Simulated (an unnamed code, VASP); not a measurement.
# Cross-check of CaPH5O6 between VASP and the unnamed code, part 2 of 3

Wanted: the spread between two codes on one cell, functional and k mesh. Of the first pair: The structure shown is the start of the unnamed-code relaxation below; VASP solves that cell, so the two are compared at the walk's first step.

VASP 6.6.1 and the unnamed code.

So far: Set-up; the unnamed code: relaxation, PBE with D3(BJ).

**3. VASP: single point, PBE with D3(BJ), start cell, pair 1**

Level of this step: PBE with D3(BJ); plane waves and PAW (Ca_sv, P, O, H) (VASP).

The same cell, functional, mesh and smearing now go to VASP, with its own data sets.

Lines of VASP's logs that name or quote its potential files are left out.

Input file INCAR:

```
SYSTEM = CaPH5O6
PREC = Accurate
ENCUT = 520
EDIFF = 1E-06
NELM = 120
ISMEAR = -1
SIGMA = 0.05
LREAL = .FALSE.
ALGO = Normal
GGA = PE
IVDW = 12
NBANDS = 76
LORBIT = 11
LWAVE = .FALSE.
LCHARG = .FALSE.
ISIF = 2
LASPH = .TRUE.
GGA_COMPAT = .FALSE.
EFERMI = MIDGAP
KPAR = 4
```

Input file POSCAR:

```
CaPH5O6
1.0
    3.1755880000     -7.5828000000      0.0000000000
    3.1755880000      7.5828000000      0.0000000000
   -2.7806850000      0.0000000000      5.1003360000
Ca P O H
2 2 12 10
Direct
    0.0773999316      0.4225999897      0.7500000000
    0.4225999109      0.0773998529      0.2500000000
    0.5927998826      0.9487999090      0.7626001503
    0.9487999018      0.5927998755      0.2625999542
    0.4265999997      0.5351999892      0.0096999492
    0.5351999105      0.4265999210      0.5096999492
    0.9447998797      0.0927998270      0.3842999755
    0.0927999916      0.9448000443      0.8843001716
    0.6192999883      0.1128999777      0.6439001274
    0.1128999706      0.6192999812      0.1438999313
    0.8513999991      0.0660000149      0.8993001638
    0.0659998504      0.8513998345      0.3992999677
    0.4587999475      0.8953998842      0.9337000543
    0.8953999630      0.4588000263      0.4337000543
    0.4059999170      0.6721998695      0.5286000765
    0.6721999483      0.4059999958      0.0286000765
    0.5680000270      0.7009999743      0.1415000894
    0.7009998955      0.5679999483      0.6415000894
    0.4891999675      0.4685999253      0.9977001515
    0.4685999182      0.4891999604      0.4976999555
    0.9324999638      0.1086999163      0.2260000125
    0.1086998376      0.9324998851      0.7260000125
    0.9990998399      0.0210998927      0.3927000104
    0.0210999714      0.9990999186      0.8927000104
    0.2966999106      0.6368999686      0.3686000295
    0.6368998899      0.2966998318      0.8686000295
```

Input file KPOINTS:

```
Automatic mesh
0
Gamma
2 2 2
0 0 0
```

Potentials, in the order of the species: Ca_sv, P, O and H (PBE family, release 64).

Launch:

```
$ mpirun -np 4 vasp_std
```

Numbers of over 12 decimals in the logs are rounded to 6 here.

The log of the run:

```text
[banner, memory and clock lines left out]
running    4 mpi-ranks, on    1 nodes
 distrk:  each k-point on    1 cores,    4 groups
 distr:  one band on    1 cores,    1 groups

 POSCAR found type information on POSCAR CaP O H
 POSCAR found :  4 types and      26 ions
|                                                                             |
|               ----> ADVICE to this user running VASP <----                  |
|                                                                             |
|     You have a (more or less) 'large supercell' and for larger cells it     |
|     might be more efficient to use real-space projection operators.         |
|     Therefore, try LREAL= Auto in the INCAR file.                           |
|     Mind: For very accurate calculation, you might also keep the            |
|     reciprocal projection scheme (i.e. LREAL=.FALSE.).                      |
|                                                                             |

 LDA part: xc-table for (Slater+PW92), standard interpolation
 POSCAR, INCAR and KPOINTS ok, starting setup
 FFT: planning ... GRIDC
 FFT: planning ... GRID_SOFT
 FFT: planning ... GRID
 WAVECAR not read
 entering main loop
       N       E                     dE             d eps       ncg     rms          rms(c)
DAV:   1     0.893748161021E+03    0.89375E+03   -0.58533E+04   912   0.141E+03
DAV:   2    -0.962195929127E+02   -0.98997E+03   -0.95852E+03  1072   0.370E+02
DAV:   3    -0.168440089048E+03   -0.72220E+02   -0.71775E+02  1200   0.106E+02
DAV:   4    -0.170548508150E+03   -0.21084E+01   -0.21029E+01  1424   0.155E+01
DAV:   5    -0.170655002091E+03   -0.10649E+00   -0.10647E+00  1328   0.240E+00    0.375E+01
DAV:   6    -0.153450794769E+03    0.17204E+02   -0.69784E+01  1032   0.294E+01    0.187E+01
DAV:   7    -0.153464225789E+03   -0.13431E-01   -0.37965E+00  1176   0.737E+00    0.652E+00
DAV:   8    -0.153386833748E+03    0.77392E-01   -0.32719E-01  1240   0.282E+00    0.253E+00
DAV:   9    -0.153385250180E+03    0.15836E-02   -0.98049E-02  1128   0.170E+00    0.396E-01
DAV:  10    -0.153390897775E+03   -0.56476E-02   -0.27475E-02  1120   0.720E-01    0.304E-01
DAV:  11    -0.153391504350E+03   -0.60657E-03   -0.46277E-03  1128   0.351E-01    0.129E-01
DAV:  12    -0.153392059803E+03   -0.55545E-03   -0.14515E-03  1032   0.188E-01    0.454E-02
DAV:  13    -0.153392099119E+03   -0.39316E-04   -0.43850E-04  1200   0.120E-01    0.218E-02
DAV:  14    -0.153392112949E+03   -0.13830E-04   -0.10517E-04  1104   0.422E-02    0.174E-02
DAV:  15    -0.153392113911E+03   -0.96157E-06   -0.15044E-05  1048   0.161E-02    0.102E-02
DAV:  16    -0.153392114899E+03   -0.98856E-06   -0.47207E-06  1008   0.954E-03
   1 F= -.15611370E+03 E0= -.15611370E+03  d E =0.000000E+00
```

From OUTCAR (step 3):

```text
ion  position               nearest neighbor table
   1  0.077  0.423  0.750-  14 2.35   5 2.35  10 2.38   7 2.43   9 2.48  13 2.49
   2  0.423  0.077  0.250-  13 2.35   6 2.35   9 2.38   8 2.43  10 2.48  14 2.49
   3  0.593  0.949  0.763-  13 1.51  11 1.52   9 1.53  15 1.60
   4  0.949  0.593  0.263-  14 1.51  12 1.52  10 1.53  16 1.60
   5  0.427  0.535  0.010-  17 0.93  19 0.98   1 2.35
   6  0.535  0.427  0.510-  18 0.93  20 0.98   2 2.35
   7  0.945  0.093  0.384-  21 0.95  23 0.96   1 2.43
   8  0.093  0.945  0.884-  22 0.95  24 0.96   2 2.43
   9  0.619  0.113  0.644-   3 1.53   2 2.38   1 2.48
  10  0.113  0.619  0.144-   4 1.53   1 2.38   2 2.48
  11  0.851  0.066  0.899-   3 1.52
  12  0.066  0.851  0.399-   4 1.52
  13  0.459  0.895  0.934-   3 1.51   2 2.35   1 2.49
  14  0.895  0.459  0.434-   4 1.51   1 2.35   2 2.49
  15  0.406  0.672  0.529-  25 0.99   3 1.60
  16  0.672  0.406  0.029-  26 0.99   4 1.60
  17  0.568  0.701  0.142-   5 0.93
  18  0.701  0.568  0.642-   6 0.93
  19  0.489  0.469  0.998-   5 0.98
  20  0.469  0.489  0.498-   6 0.98
  21  0.932  0.109  0.226-   7 0.95
  22  0.109  0.932  0.726-   8 0.95
  23  0.999  0.021  0.393-   7 0.96
  24  0.021  0.999  0.893-   8 0.96
  25  0.297  0.637  0.369-  15 0.99
  26  0.637  0.297  0.869-  16 0.99

  LATTYP: Found a base centered monoclinic cell.
 ALAT       =     6.3511760000
 B/A-ratio  =     2.3878412439
 C/A-ratio  =     0.9146494203
 COS(beta)  =    -0.4786774655

 Subroutine GETGRP returns: Found  2 space group operations
 (whereof  1 operations were pure point group operations)

The static configuration has the point symmetry C_1 .
 The point group associated with its full space group is C_1h.

 Found      6 irreducible k-points:

   k-points           NKPTS =      6   k-points in BZ     NKDIM =      6   number of bands    NBANDS=     76

   dimension x,y,z NGX =    64 NGY =   64 NGZ =   48
   dimension x,y,z NGXF=   128 NGYF=  128 NGZF=   96

   ENCUT  =  520.0 eV  38.22 Ry    6.18 a.u.  15.29 15.29 10.80*2*pi/ulx,y,z

   NELECT =     112.0000    total number of electrons

 k-points in reciprocal lattice and weights: Automatic mesh
   0.00000000  0.00000000  0.00000000       0.125
   0.50000000  0.00000000 -0.00000000       0.250
   0.50000000  0.50000000 -0.00000000       0.125
   0.00000000  0.00000000  0.50000000       0.125
   0.50000000  0.00000000  0.50000000       0.250
   0.50000000  0.50000000  0.50000000       0.125

 average (electrostatic) potential at core
       1 -46.1519       2 -46.1519       3 -88.2027       4 -88.2027       5 -74.2125
       6 -74.2125       7 -74.0475       8 -74.0475       9 -73.3492      10 -73.3493
      11 -72.9391      12 -72.9391      13 -72.8885      14 -72.8884      15 -74.5542
      16 -74.5543      17 -38.6125      18 -38.6124      19 -37.7026      20 -37.7026
      21 -37.8288      22 -37.8287      23 -37.7917      24 -37.7917      25 -37.9165
      26 -37.9165

 E-fermi :   2.8903

 k-point     1 :       0.0000    0.0000    0.0000
  band No.  band energies     occupation
    ...
     52      -0.5430      2.00000
     53      -0.2752      2.00000
     54      -0.1552      2.00000
     55       0.1484      2.00000
     56       0.1863      2.00000
     57       5.5931      0.00000
     58       7.3887      0.00000
     59       7.7990      0.00000
     60       7.8901      0.00000
     61       8.0373      0.00000
    ...

 k-point     2 :       0.5000    0.0000   -0.0000
  band No.  band energies     occupation
    ...
     52      -0.6425      2.00000
     53      -0.3177      2.00000
     54      -0.2840      2.00000
     55       0.1312      2.00000
     56       0.1526      2.00000
     57       7.2165      0.00000
     58       7.5702      0.00000
     59       7.6343      0.00000
     60       7.7320      0.00000
     61       8.0074      0.00000
    ...

 k-point     3 :       0.5000    0.5000   -0.0000
  band No.  band energies     occupation
    ...
     52      -0.5373      2.00000
     53      -0.2247      2.00000
     54      -0.2082      2.00000
     55       0.1242      2.00000
     56       0.1876      2.00000
     57       6.4851      0.00000
     58       6.9225      0.00000
     59       7.5016      0.00000
     60       7.7336      0.00000
     61       7.8980      0.00000
    ...

 Edisp (eV)   -2.72159

  Total       6.90153     6.06471    10.14385     0.00000     0.00000     0.25002
  in kB      45.01667    39.55835    66.16542     0.00000     0.00000     1.63081
  external pressure =       50.25 kB  Pullay stress =        0.00 kB

  energy-cutoff  :      520.00
  volume of cell :      245.63
      direct lattice vectors                 reciprocal lattice vectors
     3.175588000 -7.582800000  0.000000000     0.157451156 -0.065938703  0.085841809
     3.175588000  7.582800000  0.000000000     0.157451156  0.065938703  0.085841809
    -2.780685000  0.000000000  5.100336000     0.000000000  0.000000000  0.196065514

 POSITION                                       TOTAL-FORCE (eV/Angst)
 -----------------------------------------------------------------------------------
     -0.49772      2.61758      3.82525         0.064406      0.106999     -0.078442
      0.89262     -2.61758      1.27508         0.064406     -0.106999     -0.078442
      2.77494      2.69948      3.88952        -0.213288     -0.238451      0.500408
      4.16528     -2.69948      1.33935        -0.213288      0.238451      0.500408
      3.02731      0.82349      0.04947        -1.785661     -0.947426     -1.924747
      1.63697     -0.82349      2.59964        -1.785661      0.947426     -1.924747
      2.22637     -6.46055      1.96006        -0.939453      0.863671      1.832734
      0.83603      6.46055      4.51023        -0.939453     -0.863671      1.832734
      0.53468     -3.83993      3.28411         0.626042      0.683931     -0.383829
      1.92503      3.83993      0.73394         0.626042     -0.683931     -0.383829
      0.41261     -5.95553      4.58673         0.567661     -0.580380      0.130493
      1.80296      5.95553      2.03656         0.567661      0.580380      0.130493
      1.70405      3.31065      4.76218        -0.715249      0.531370      0.620704
      3.09440     -3.31065      2.21202        -0.715249     -0.531370      0.620704
      1.95405      2.01854      2.69604        -0.282065     -0.920624     -0.313352
      3.34439     -2.01854      0.14587        -0.282065      0.920624     -0.313352
      3.63635      1.00851      0.72170         2.063044      0.849401      2.198282
      2.24601     -1.00851      3.27187         2.063044     -0.849401      2.198282
      0.26729     -0.15621      5.08861        -0.127316     -0.145887     -0.146934
      1.65763      0.15621      2.53844        -0.127316      0.145887     -0.146934
      2.67799     -6.24671      1.15268         0.915938      0.475611     -1.930251
      1.28764      6.24671      3.70284         0.915938     -0.475611     -1.930251
      2.14776     -7.41598      2.00290        -0.148841     -1.451917      0.045344
      0.75742      7.41598      4.55307        -0.148841      1.451917      0.045344
      1.93977      2.57967      1.87998        -0.025217      0.378831     -0.550411
      0.54943     -2.57967      4.43015        -0.025217     -0.378831     -0.550411
 -----------------------------------------------------------------------------------
    total drift:                               -0.001281     -0.001513      0.001728

  FREE ENERGIE OF THE ION-ELECTRON SYSTEM (eV)
  ---------------------------------------------------
  free  energy   TOTEN  =      -156.1137037933 eV

  energy  without entropy=     -156.1137037933  energy(sigma->0) =     -156.11370379

 total charge
# of ion       s       p       d       tot
------------------------------------------
    1        2.021   5.867   0.213   8.101
    2        2.021   5.867   0.213   8.101
    3        0.923   1.550   0.000   2.473
    4        0.923   1.550   0.000   2.473
    5        1.559   3.710   0.000   5.268
    6        1.559   3.710   0.000   5.268
    7        1.557   3.713   0.000   5.270
    8        1.557   3.713   0.000   5.270
    9        1.567   3.616   0.000   5.182
   10        1.567   3.616   0.000   5.182
   11        1.568   3.593   0.000   5.160
   12        1.568   3.593   0.000   5.160
   13        1.567   3.619   0.000   5.186
   14        1.567   3.619   0.000   5.186
   15        1.561   3.675   0.000   5.236
   16        1.561   3.675   0.000   5.236
   17        0.668   0.169   0.000   0.836
   18        0.668   0.169   0.000   0.836
   19        0.594   0.124   0.000   0.718
   20        0.594   0.124   0.000   0.718
   21        0.629   0.157   0.000   0.786
   22        0.629   0.157   0.000   0.786
   23        0.618   0.145   0.000   0.762
   24        0.618   0.145   0.000   0.762
   25        0.571   0.130   0.000   0.700
   26        0.571   0.130   0.000   0.700
--------------------------------------------------
tot         30.802  60.133   0.426  91.362

[... 3 further parts left out ...]
```

The run ends at a pressure of 5.02 GPa, with forces up to 3.1 eV/Å.

**4. Comparison**

Known differences besides the potentials themselves: the cutoff is 420 eV in the unnamed code and 520 eV in VASP. Total energies have different zeros and are not compared.

Forces on 7 of the 26 atoms, those with the largest forces and the largest differences (eV/Å; atoms numbered as in POSCAR):

```csv
atom,"unnamed code x, y, z","VASP x, y, z"
O5,"-1.691, -0.937, -1.817","-1.786, -0.947, -1.925"
O6,"-1.691, 0.937, -1.817","-1.786, 0.947, -1.925"
O7,"-0.907, 0.830, 1.773","-0.939, 0.864, 1.833"
O8,"-0.907, -0.830, 1.773","-0.939, -0.864, 1.833"
H17,"1.933, 0.765, 2.046","2.063, 0.849, 2.198"
H18,"1.933, -0.765, 2.046","2.063, -0.849, 2.198"
H21,"0.852, 0.407, -1.819","0.916, 0.476, -1.930"
```

The forces differ by 67 meV/Å r.m.s., which is 7.1 % of the r.m.s. force of 0.938 eV/Å (both taken over all components).

**5. The unnamed code: relaxation, PBE with D3(BJ)**

This run makes the geometry at which the two programs are then compared. The cell compared in this pair holds 242.81 Å³, against 245.63 Å³ for the pair before.

The structure compared here is the end of the unnamed-code relaxation.

This is the run of step 2 again, met here at its other cell.

(Continued in part 3 of 3.)

[Lines on the potential files, build, host, timing and source positions are cut from VASP's logs without a mark.]

[Logs are printed without paths, hosts, clocks, repeated set-up lines and the standing remarks that a program may print on its own settings, such as how far it seeks lower states.]

[Hosts, paths, dates, database ids (printed as entryN), source tags and the programs' standing remarks are cut or masked in the printed files.]

[VASP runs that did not converge can be left out without a line of their own.]
